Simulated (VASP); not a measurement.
Input of a VASP 6.6.1 run:

Contents of INCAR:

```
PREC = Accurate
ENCUT = 600
EDIFF = 1E-6
ISMEAR = -1
SIGMA = 0.05
LREAL = F
LASPH = T
NELM = 100
ALGO = Normal
ISIF = 3
LWAVE = F
LCHARG = F
ISPIN = 2
MAGMOM = 5 0
LORBIT = 11
LMAXMIX = 6
GGA = PE
IBRION = 2
NSW = 40
EDIFFG = -0.005
```

KPOINTS

```
regular mesh
0
Gamma
  9 9 9
```

Contents of POSCAR:

```
DyN
1.0
    0.0000000000      2.4525000000      2.4525000000
    2.4525000000      0.0000000000      2.4525000000
    2.4525000000      2.4525000000      0.0000000000
Dy N
1 1
Direct
    0.0000000000      0.0000000000      0.0000000000
    0.5000000000      0.5000000000      0.5000000000
```

Potentials or basis: VASP PAW PBE potentials, release 64 (Dy_3, N), 4f in core.

Run with:

```sh
$ cat potpaw_PBE.64/Dy_3/POTCAR potpaw_PBE.64/N/POTCAR > POTCAR
$ mpirun -np 1 vasp_std > vasp.out
```

(1) Predict the net moment.

(2) Estimate the band gap on the k mesh.

(3) What does it give for the relaxed cell?

Results:

(1) 0.00 μB per cell.

(2) 0.12 eV, indirect (least direct gap 0.48 eV).

(3) a = 3.470 Å, b = 3.470 Å, c = 3.470 Å, α = 60.00°, β = 60.00°, γ = 60.00°.

Caveat: the magnetic or orbital state may not be the lowest; spin-orbit coupling is left out, which moves the levels of the heavy elements; an odd mesh through Γ misses points on the zone boundary, where band edges often lie; the 4f electrons are frozen in the core as for a trivalent ion, so they carry no moment and show no levels.

Run time: the PBE cell relaxation behind this (2 atoms in its input) needed 2.2 min (wall time) on one MPI rank of AMD EPYC 7571. The host was shared with other jobs, which can slow a run.
